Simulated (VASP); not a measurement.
# SnBr2: band edges, masses and strain, part 9 of 11

The runs below take SnBr2 at its given cell and follow the band edges through several levels. The start is a computed cell from the Materials Project.

VASP 6.6.1, plane waves and PAW; the level of theory is named at each step.

So far, least gap on mesh and path (eV): step 3 (bands on a dense mesh) 1.75; step 10 (bands of the strained cell, strain hydrostatic -0.5 %) 1.76; step 12 (bands of the strained cell, strain hydrostatic 0.5 %) 1.74; step 14 (bands of the strained cell, strain along x -0.5 %) 1.76; step 16 (bands of the strained cell, strain along x 0.5 %) 1.74.

### Step 18. Bands of the strained cell

Level of this step: PBEsol; plane waves and PAW (Sn_d, Br) (VASP).

INCAR

```
SYSTEM = SnBr2
PREC = Accurate
ENCUT = 400
EDIFF = 1E-06
NELM = 100
ISMEAR = 0
SIGMA = 0.02
LREAL = .FALSE.
ALGO = Normal
GGA = PS
NBANDS = 27
LORBIT = 11
LWAVE = .FALSE.
LCHARG = .FALSE.
KPAR = 4
ISIF = 2
```

POSCAR

```
SnBr2
1.0
    4.3298098040      0.0000000000      0.0000000000
   -2.1649049020      3.7309766566      0.0000000000
    0.0000000000      0.0000000000      6.5599050000
Sn Br
1 2
Direct
    0.0000000000      0.0000000000      0.5000000000
    0.6661933474      0.3323866937      0.2494996612
    0.3338066526      0.6676133063      0.7505003388
```

KPOINTS

```
Automatic mesh
0
Gamma
8 8 4
0 0 0
```

KPOINTS_OPT

```
Line mode
16
Line-mode
Reciprocal
  0.00000000   0.00000000   0.00000000 GAMMA
  0.66834592  -0.33417296   0.00000000 X

  0.66834592  -0.33417296   0.00000000 X
  0.50000000   0.00000000   0.00000000 S

  0.50000000   0.00000000   0.00000000 S
  0.50000000   0.00000000   0.50000000 R

  0.50000000   0.00000000   0.50000000 R
  0.66834592  -0.33417296   0.50000000 A

  0.66834592  -0.33417296   0.50000000 A
  0.00000000   0.00000000   0.50000000 Z

  0.00000000   0.00000000   0.50000000 Z
  0.00000000   0.00000000   0.00000000 GAMMA

  0.00000000   0.00000000   0.00000000 GAMMA
  0.00000000   0.50000000   0.00000000 Y

  0.00000000   0.50000000   0.00000000 Y
  0.33165408   0.33417296   0.00000000 X1

  0.33165408   0.33417296   0.00000000 X1
  0.33165408   0.33417296   0.50000000 A1

  0.33165408   0.33417296   0.50000000 A1
  0.00000000   0.50000000   0.50000000 T

  0.00000000   0.50000000   0.50000000 T
  0.00000000   0.50000000   0.00000000 Y

  0.00000000   0.00000000   0.50000000 Z
  0.00000000   0.50000000   0.50000000 T
```

PAW data sets: Sn_d and Br (PBE family, release 64).

Run with:

```
$ mpirun -np 4 vasp_std
```

Log:

```text
[... set-up lines as in an earlier step ...]
 entering main loop
       N       E                     dE             d eps       ncg     rms          rms(c)
DAV:   1     0.220792449279E+03    0.22079E+03   -0.10865E+04  4375   0.924E+02
DAV:   2     0.195248238742E+02   -0.20127E+03   -0.18636E+03  4550   0.279E+02
DAV:   3    -0.943633515010E+01   -0.28961E+02   -0.28537E+02  5141   0.980E+01
DAV:   4    -0.103952214362E+02   -0.95889E+00   -0.95752E+00  5082   0.204E+01
[...]
DAV:  10    -0.101467471177E+02   -0.11571E-03   -0.26077E-04  4762   0.788E-02    0.396E-02
DAV:  11    -0.101467866734E+02   -0.39556E-04   -0.80425E-05  4940   0.487E-02    0.105E-02
DAV:  12    -0.101467863916E+02    0.28187E-06   -0.84440E-06  5239   0.161E-02
   1 F= -.10146786E+02 E0= -.10146786E+02  d E =-.477423E-18
 Start KPOINTS_OPT (optional k-point list driver)
k-point batch [1-78\192]
       N       E                     dE             ncg
DAV:   1    -0.275490904329E+04   -0.52225E+05     4384
DAV:   2    -0.183916618507E+05   -0.15637E+05     4496
DAV:   3    -0.206645009030E+05   -0.22728E+04     5159
DAV:   4    -0.207409982480E+05   -0.76497E+02     5097
DAV:   5    -0.207425819252E+05   -0.15837E+01     5983
DAV:   6    -0.207426251227E+05   -0.43198E-01     5270
DAV:   7    -0.207426280941E+05   -0.29713E-02     6674
DAV:   8    -0.207426281066E+05   -0.12539E-04     4449
DAV:   9    -0.207426281071E+05   -0.50875E-06     4081
[...]
k-point batch [157-192\192]
       N       E                     dE             ncg
DAV:   1     0.307872739268E+05   -0.22888E+05     2044
DAV:   2     0.236329518498E+05   -0.71543E+04     2132
DAV:   3     0.225873663344E+05   -0.10456E+04     2325
DAV:   4     0.225523787325E+05   -0.34988E+02     2391
DAV:   5     0.225516574882E+05   -0.72124E+00     2675
DAV:   6     0.225516372184E+05   -0.20270E-01     2478
DAV:   7     0.225516357465E+05   -0.14718E-02     3057
DAV:   8     0.225516357416E+05   -0.49398E-05     2126
DAV:   9     0.225516357415E+05   -0.12567E-06     1803
```

The job ended after 34 s (4 MPI ranks of Intel Xeon 6975P-C (Granite Rapids), shared host; peak memory 1.3 GiB).

From OUTCAR (step 18):

```text
  Total       -0.2509294     -0.1827464     -0.0852541      0.0000000      0.0097700      0.0000000
  in kB       -3.7937895     -2.7629334     -1.2889524      0.0000000      0.1477119      0.0000000
  external PRESSURE =      -2.6152251 kB  Pullay stress =       0.0000000 kB

 POSITION                                       TOTAL-FORCE (eV/Angst)
 -----------------------------------------------------------------------------------
      0.00000      0.00000      3.27995        -0.000000      0.000000      0.000000
      2.16490      1.24013      1.63669         0.000000     -0.002101      0.001355
     -0.00000      2.49085      4.92321         0.000000      0.002101     -0.001355
 -----------------------------------------------------------------------------------
    total drift:                                0.000000      0.000000      0.000000

  FREE ENERGIE OF THE ION-ELECTRON SYSTEM (eV)
  ---------------------------------------------------
  free  energy   TOTEN  =       -10.1467863916 eV

  energy  without entropy=      -10.1467863916  energy(sigma->0) =      -10.14678639

[... 2 parts as in an earlier step ...]

[... 1 further part left out ...]
[key lines of the parts left out:]
E-fermi :   1.3511
```

The electronic bands at the labelled points (eV, zero at the valence-band top; v1 is the highest filled band, c1 the lowest empty one):

```
          point     v4     v3     v2     v1    c1    c2    c3    c4
              Γ  -1.83  -1.82  -1.42  -1.17  1.99  3.48  3.49  6.65
0.47 of the way  -2.09  -2.03  -1.50  -0.21  3.08  3.20  3.99  6.57
              X  -2.96  -2.13  -2.12  -0.35  4.11  4.13  4.43  6.70
0.53 of the way  -2.82  -1.99  -1.95  -0.38  3.28  4.08  4.59  5.91
              S  -2.83  -1.91  -1.67  -0.49  2.71  4.02  4.66  5.55
0.47 of the way  -2.69  -1.77  -1.75  -0.62  2.83  4.13  4.42  5.82
              R  -2.41  -1.87  -1.82  -0.65  2.94  4.16  4.28  6.16
0.47 of the way  -2.76  -1.74  -1.64  -0.32  3.24  3.90  4.21  6.64
              A  -3.20  -1.60  -1.59   0.00  3.52  3.54  4.30  7.71
0.47 of the way  -2.41  -1.81  -1.80  -0.24  3.12  3.68  4.12  6.62
              Z  -1.94  -1.73  -1.72  -0.28  1.76  3.36  3.38  7.45
0.47 of the way  -1.92  -1.76  -1.75  -0.56  1.87  3.41  3.43  7.00
              Γ  -1.83  -1.82  -1.42  -1.17  1.99  3.48  3.49  6.65
0.53 of the way  -2.55  -1.64  -1.56  -0.28  2.59  3.70  3.86  6.27
              Y  -2.83  -1.92  -1.68  -0.51  2.69  4.00  4.67  5.56
0.53 of the way  -2.81  -2.05  -1.97  -0.39  3.38  4.09  4.58  6.00
             X1  -2.96  -2.13  -2.12  -0.35  4.11  4.13  4.43  6.70
0.53 of the way  -3.10  -1.82  -1.81  -0.15  3.78  3.80  4.36  7.07
             A1  -3.20  -1.60  -1.59   0.00  3.52  3.54  4.30  7.71
0.47 of the way  -2.83  -1.72  -1.62  -0.27  3.27  3.82  4.21  6.77
              T  -2.39  -1.89  -1.82  -0.67  2.91  4.15  4.26  6.17
0.47 of the way  -2.64  -1.79  -1.76  -0.66  2.83  4.14  4.37  5.89
              Y  -2.83  -1.92  -1.68  -0.51  2.69  4.00  4.67  5.56
      jump to Z  -1.94  -1.73  -1.72  -0.28  1.76  3.36  3.38  7.45
0.47 of the way  -2.18  -2.04  -1.77  -0.35  2.70  3.81  3.84  6.57
              T  -2.39  -1.89  -1.82  -0.67  2.91  4.15  4.26  6.17
```

Of the projections kept (Sn, Br), the largest for each band there; the rest of the weight can lie on other orbitals:

```csv
point,v4,v3,v2,v1,c1,c2,c3,c4
Γ,Br 0.97,Br 0.97,Br 0.95,Br 0.68,Sn 0.77,Sn 0.80,Sn 0.81,Br 0.55
X,Br 0.81,Br 0.97,Br 0.97,Br 0.68,Sn 0.52,Sn 0.52,Sn 0.61,Br 0.77
S,Br 0.84,Br 0.96,Br 0.97,Br 0.67,Sn 0.66,Sn 0.68,Sn 0.53,Br 0.62
R,Br 0.85,Br 0.97,Br 0.95,Br 0.67,Sn 0.54,Sn 0.64,Sn 0.66,Br 0.58
A,Br 0.82,Br 0.98,Br 0.98,Br 0.70,Sn 0.60,Sn 0.60,Sn 0.63,Br 0.84
Z,Br 0.91,Br 0.97,Br 0.97,Br 0.72,Sn 0.81,Sn 0.82,Sn 0.82,Br 0.61
```

For the least gap on mesh and path, step 8 gave 1.75 eV; this run, with strain along y -0.5 %, gives 1.76 eV.

### Step 19. Strained cell, atoms relaxed

INCAR: that of step 18 with these lines changed.

```diff
@@ -10,3 +10,3 @@
 GGA = PS
-NBANDS = 27
+NBANDS = 20
 LORBIT = 11
@@ -15,2 +15,5 @@
 KPAR = 4
+IBRION = 2
+NSW = 30
 ISIF = 2
+EDIFFG = -0.003
```

POSCAR

```
SnBr2
1.0
    4.3298098040      0.0000000000      0.0000000000
   -2.1649049020      3.7684739094      0.0000000000
    0.0000000000      0.0000000000      6.5599050000
Sn Br
1 2
Direct
    0.0000000000      0.0000000000      0.5000000000
    0.6666666670      0.3333333330      0.2505099440
    0.3333333330      0.6666666670      0.7494900560
```

KPOINTS is that of step 18.

Run with:

```
$ mpirun -np 4 vasp_std
```

Log:

```text
[... set-up lines as in an earlier step ...]
 entering main loop
       N       E                     dE             d eps       ncg     rms          rms(c)
DAV:   1     0.214360830774E+03    0.21436E+03   -0.11524E+04  3148   0.124E+03
DAV:   2     0.146452487999E+02   -0.19972E+03   -0.19229E+03  3652   0.318E+02
DAV:   3    -0.959897991803E+01   -0.24244E+02   -0.23815E+02  3664   0.113E+02
DAV:   4    -0.104018947785E+02   -0.80291E+00   -0.80132E+00  3640   0.244E+01
[...]
DAV:  11    -0.101442578732E+02   -0.40495E-04   -0.77191E-05  3512   0.584E-02    0.602E-03
DAV:  12    -0.101442591806E+02   -0.13074E-05   -0.93507E-06  3688   0.196E-02    0.348E-03
DAV:  13    -0.101442595545E+02   -0.37389E-06   -0.68269E-07  2760   0.487E-03
   1 F= -.10144260E+02 E0= -.10144260E+02  d E =-.101443E+02
[... from here on, the cycles between the ionic steps are left out ...]
   2 F= -.10144324E+02 E0= -.10144324E+02  d E =-.639665E-04
   3 F= -.10144443E+02 E0= -.10144443E+02  d E =-.183219E-03
   4 F= -.10144359E+02 E0= -.10144359E+02  d E =-.990721E-04
   5 F= -.10144463E+02 E0= -.10144463E+02  d E =-.203430E-03
   6 F= -.10144463E+02 E0= -.10144463E+02  d E =-.203307E-03
   7 F= -.10144465E+02 E0= -.10144465E+02  d E =-.183934E-05
 trial-energy change:   -0.000002  1 .order   -0.000002   -0.000002   -0.000002
 step:   6.8454(harm=  6.8454)  dis= 0.00108  next Energy=   -10.144467 (dE=-0.383E-05)
 reached required accuracy - stopping structural energy minimisation
```

Wall time 33 s (4 MPI ranks); peak memory 1.1 GiB.

Parts of OUTCAR (step 19):

```text
  Total       -0.2883052     -0.3587105     -0.0974860      0.0000000     -0.0106412      0.0000000
  in kB       -4.3154999     -5.3693640     -1.4592206      0.0000000     -0.1592826      0.0000000
  external PRESSURE =      -3.7146948 kB  Pullay stress =       0.0000000 kB

 POSITION                                       TOTAL-FORCE (eV/Angst)
 -----------------------------------------------------------------------------------
      0.00000      0.00000      3.27995         0.000000      0.000000      0.000000
      2.16490      1.25954      1.65000         0.000000      0.002294     -0.000819
     -0.00000      2.50893      4.90991        -0.000000     -0.002294      0.000819
 -----------------------------------------------------------------------------------
    total drift:                               -0.000000      0.000000      0.000000

  FREE ENERGIE OF THE ION-ELECTRON SYSTEM (eV)
  ---------------------------------------------------
  free  energy   TOTEN  =       -10.1444647005 eV

  energy  without entropy=      -10.1444647005  energy(sigma->0) =      -10.14446470

[... 2 parts as in an earlier step ...]

[... 2 further parts left out ...]
[key lines of the parts left out:]
E-fermi :   1.3201
```

### Step 20. Bands of the strained cell

INCAR: that of step 19 with these lines changed.

```diff
@@ -10,3 +10,3 @@
 GGA = PS
-NBANDS = 20
+NBANDS = 27
 LORBIT = 11
@@ -15,5 +15,2 @@
 KPAR = 4
-IBRION = 2
-NSW = 30
 ISIF = 2
-EDIFFG = -0.003
```

POSCAR

```
SnBr2
1.0
    4.3298098040      0.0000000000      0.0000000000
   -2.1649049020      3.7684739094      0.0000000000
    0.0000000000      0.0000000000      6.5599050000
Sn Br
1 2
Direct
    0.0000000000      0.0000000000      0.5000000000
    0.6671156832      0.3342313654      0.2515274471
    0.3328843168      0.6657686346      0.7484725529
```

KPOINTS is that of step 19.

KPOINTS_OPT

```
Line mode
16
Line-mode
Reciprocal
  0.00000000   0.00000000   0.00000000 GAMMA
 -0.66501242   0.33250621   0.00000000 X

 -0.66501242   0.33250621   0.00000000 X
 -0.50000000   0.00000000   0.00000000 S

 -0.50000000   0.00000000   0.00000000 S
 -0.50000000   0.00000000   0.50000000 R

 -0.50000000   0.00000000   0.50000000 R
 -0.66501242   0.33250621   0.50000000 A

 -0.66501242   0.33250621   0.50000000 A
  0.00000000   0.00000000   0.50000000 Z

  0.00000000   0.00000000   0.50000000 Z
  0.00000000   0.00000000   0.00000000 GAMMA

  0.00000000   0.00000000   0.00000000 GAMMA
  0.00000000  -0.50000000   0.00000000 Y

  0.00000000  -0.50000000   0.00000000 Y
 -0.33498758  -0.33250621   0.00000000 X1

 -0.33498758  -0.33250621   0.00000000 X1
 -0.33498758  -0.33250621   0.50000000 A1

 -0.33498758  -0.33250621   0.50000000 A1
  0.00000000  -0.50000000   0.50000000 T

  0.00000000  -0.50000000   0.50000000 T
  0.00000000  -0.50000000   0.00000000 Y

  0.00000000   0.00000000   0.50000000 Z
  0.00000000  -0.50000000   0.50000000 T
```

Run with:

```
$ mpirun -np 4 vasp_std
```

Log:

```text
[... set-up lines as in an earlier step ...]
 entering main loop
       N       E                     dE             d eps       ncg     rms          rms(c)
DAV:   1     0.222107134984E+03    0.22211E+03   -0.10875E+04  4385   0.917E+02
DAV:   2     0.197828751650E+02   -0.20232E+03   -0.18695E+03  4531   0.280E+02
DAV:   3    -0.942313029506E+01   -0.29206E+02   -0.28785E+02  5155   0.980E+01
DAV:   4    -0.103977645328E+02   -0.97463E+00   -0.97328E+00  5031   0.206E+01
[...]
DAV:  10    -0.101444213051E+02   -0.12191E-03   -0.27031E-04  4768   0.793E-02    0.402E-02
DAV:  11    -0.101444642189E+02   -0.42914E-04   -0.86525E-05  4971   0.504E-02    0.106E-02
DAV:  12    -0.101444638582E+02    0.36069E-06   -0.89636E-06  5247   0.167E-02
   1 F= -.10144464E+02 E0= -.10144464E+02  d E =-.487562E-16
 Start KPOINTS_OPT (optional k-point list driver)
k-point batch [1-78\192]
       N       E                     dE             ncg
DAV:   1    -0.299804459128E+04   -0.51744E+05     4380
DAV:   2    -0.185920798175E+05   -0.15594E+05     4554
DAV:   3    -0.208208877026E+05   -0.22288E+04     5185
DAV:   4    -0.208953177482E+05   -0.74430E+02     5171
DAV:   5    -0.208968937899E+05   -0.15760E+01     5958
DAV:   6    -0.208969345370E+05   -0.40747E-01     5340
DAV:   7    -0.208969371941E+05   -0.26571E-02     6662
DAV:   8    -0.208969372062E+05   -0.12032E-04     4511
DAV:   9    -0.208969372066E+05   -0.43774E-06     3972
[...]
k-point batch [157-192\192]
       N       E                     dE             ncg
DAV:   1     0.306075636504E+05   -0.22953E+05     2008
DAV:   2     0.234381422001E+05   -0.71694E+04     2062
DAV:   3     0.224096808578E+05   -0.10285E+04     2350
DAV:   4     0.223743692273E+05   -0.35312E+02     2340
DAV:   5     0.223736393573E+05   -0.72987E+00     2749
DAV:   6     0.223736178682E+05   -0.21489E-01     2456
DAV:   7     0.223736163008E+05   -0.15673E-02     3053
DAV:   8     0.223736162933E+05   -0.75477E-05     2077
DAV:   9     0.223736162931E+05   -0.20527E-06     1821
```

Wall time 34 s (4 MPI ranks); peak memory 1.3 GiB; 2.2 min of CPU time.

Parts of OUTCAR (step 20):

```text
  Total       -0.2881472     -0.3570913     -0.0955322      0.0000000     -0.0098267      0.0000000
  in kB       -4.3131361     -5.3451262     -1.4299756      0.0000000     -0.1470918      0.0000000
  external PRESSURE =      -3.6960793 kB  Pullay stress =       0.0000000 kB

 POSITION                                       TOTAL-FORCE (eV/Angst)
 -----------------------------------------------------------------------------------
      0.00000      0.00000      3.27995        -0.000000      0.000000      0.000000
      2.16490      1.25954      1.65000         0.000000      0.002343     -0.000149
     -0.00000      2.50893      4.90991        -0.000000     -0.002343      0.000149
 -----------------------------------------------------------------------------------
    total drift:                                0.000000      0.000000      0.000000

  FREE ENERGIE OF THE ION-ELECTRON SYSTEM (eV)
  ---------------------------------------------------
  free  energy   TOTEN  =       -10.1444638582 eV

  energy  without entropy=      -10.1444638582  energy(sigma->0) =      -10.14446386

[... 2 parts as in an earlier step ...]

[... 1 further part left out ...]
[key lines of the parts left out:]
E-fermi :   1.2668
```

The run ends at a pressure of -0.37 GPa, with forces up to 0.0023 eV/Å.

### Step 21. Strained cell, atoms relaxed

INCAR: that of step 20 with these lines changed.

```diff
@@ -10,3 +10,3 @@
 GGA = PS
-NBANDS = 27
+NBANDS = 20
 LORBIT = 11
@@ -15,2 +15,5 @@
 KPAR = 4
+IBRION = 2
+NSW = 30
 ISIF = 2
+EDIFFG = -0.003
```

POSCAR

```
SnBr2
1.0
    4.3298098040      0.0000000000      0.0000000000
   -2.1649049020      3.7497252830      0.0000000000
    0.0000000000      0.0000000000      6.5271054750
Sn Br
1 2
Direct
    0.0000000000      0.0000000000      0.5000000000
    0.6666666670      0.3333333330      0.2505099440
    0.3333333330      0.6666666670      0.7494900560
```

KPOINTS is that of step 20.

Run with:

```
$ mpirun -np 4 vasp_std
```

Log:

```text
[... set-up lines as in an earlier step ...]
 entering main loop
       N       E                     dE             d eps       ncg     rms          rms(c)
DAV:   1     0.216724559738E+03    0.21672E+03   -0.11592E+04  1408   0.123E+03
DAV:   2     0.145895397614E+02   -0.20214E+03   -0.19465E+03  1648   0.323E+02
DAV:   3    -0.959106910203E+01   -0.24181E+02   -0.23787E+02  1680   0.114E+02
DAV:   4    -0.103934946187E+02   -0.80243E+00   -0.80125E+00  1632   0.239E+01
[...]
DAV:  11    -0.101458581241E+02   -0.38577E-04   -0.72286E-05  1608   0.571E-02    0.616E-03
DAV:  12    -0.101458596255E+02   -0.15014E-05   -0.86839E-06  1632   0.188E-02    0.349E-03
DAV:  13    -0.101458599889E+02   -0.36333E-06   -0.62933E-07  1228   0.466E-03
   1 F= -.10145860E+02 E0= -.10145860E+02  d E =-.101459E+02
[...]
2 F= -.10145936E+02 E0= -.10145936E+02  d E =-.758188E-04
[...]
3 F= -.10146069E+02 E0= -.10146069E+02  d E =-.209241E-03
[...]
4 F= -.10145925E+02 E0= -.10145925E+02  d E =-.645567E-04
[...]
5 F= -.10146084E+02 E0= -.10146084E+02  d E =-.224216E-03
[...]
reached required accuracy - stopping structural energy minimisation
```

The job ended after 15 s (4 MPI ranks; peak memory 0.84 GiB).

From OUTCAR (step 21):

```text
  Total       -0.2609616     -0.2609616     -0.0744316      0.0000000     -0.0000000      0.0000000
  in kB       -3.9454661     -3.9454661     -1.1253277      0.0000000     -0.0000000      0.0000000
  external PRESSURE =      -3.0054199 kB  Pullay stress =       0.0000000 kB

 POSITION                                       TOTAL-FORCE (eV/Angst)
 -----------------------------------------------------------------------------------
      0.00000      0.00000      3.26355        -0.000000      0.000000      0.000000
      2.16490      1.24991      1.62732        -0.000000     -0.000000      0.000702
     -0.00000      2.49982      4.89979         0.000000      0.000000     -0.000702
 -----------------------------------------------------------------------------------
    total drift:                                0.000000      0.000000      0.000000

  FREE ENERGIE OF THE ION-ELECTRON SYSTEM (eV)
  ---------------------------------------------------
  free  energy   TOTEN  =       -10.1460842047 eV

  energy  without entropy=      -10.1460842047  energy(sigma->0) =      -10.14608420

[... 2 parts as in an earlier step ...]

[... 2 further parts left out ...]
[key lines of the parts left out:]
E-fermi :   1.3466
```

(Continued in part 10 of 11.)

[Lines on the potential files, build, host, timing and source positions are cut from VASP's logs without a mark.]

[Logs are printed without paths, hosts, clocks, repeated set-up lines and the standing remarks that a program may print on its own settings, such as how far it seeks lower states.]

[Hosts, paths, dates, database ids (printed as entryN), source tags and the programs' standing remarks are cut or masked in the printed files.]

[In band tables of VASP the shares of atoms and orbitals are scaled to a sum of 1 inside the atoms' spheres.]
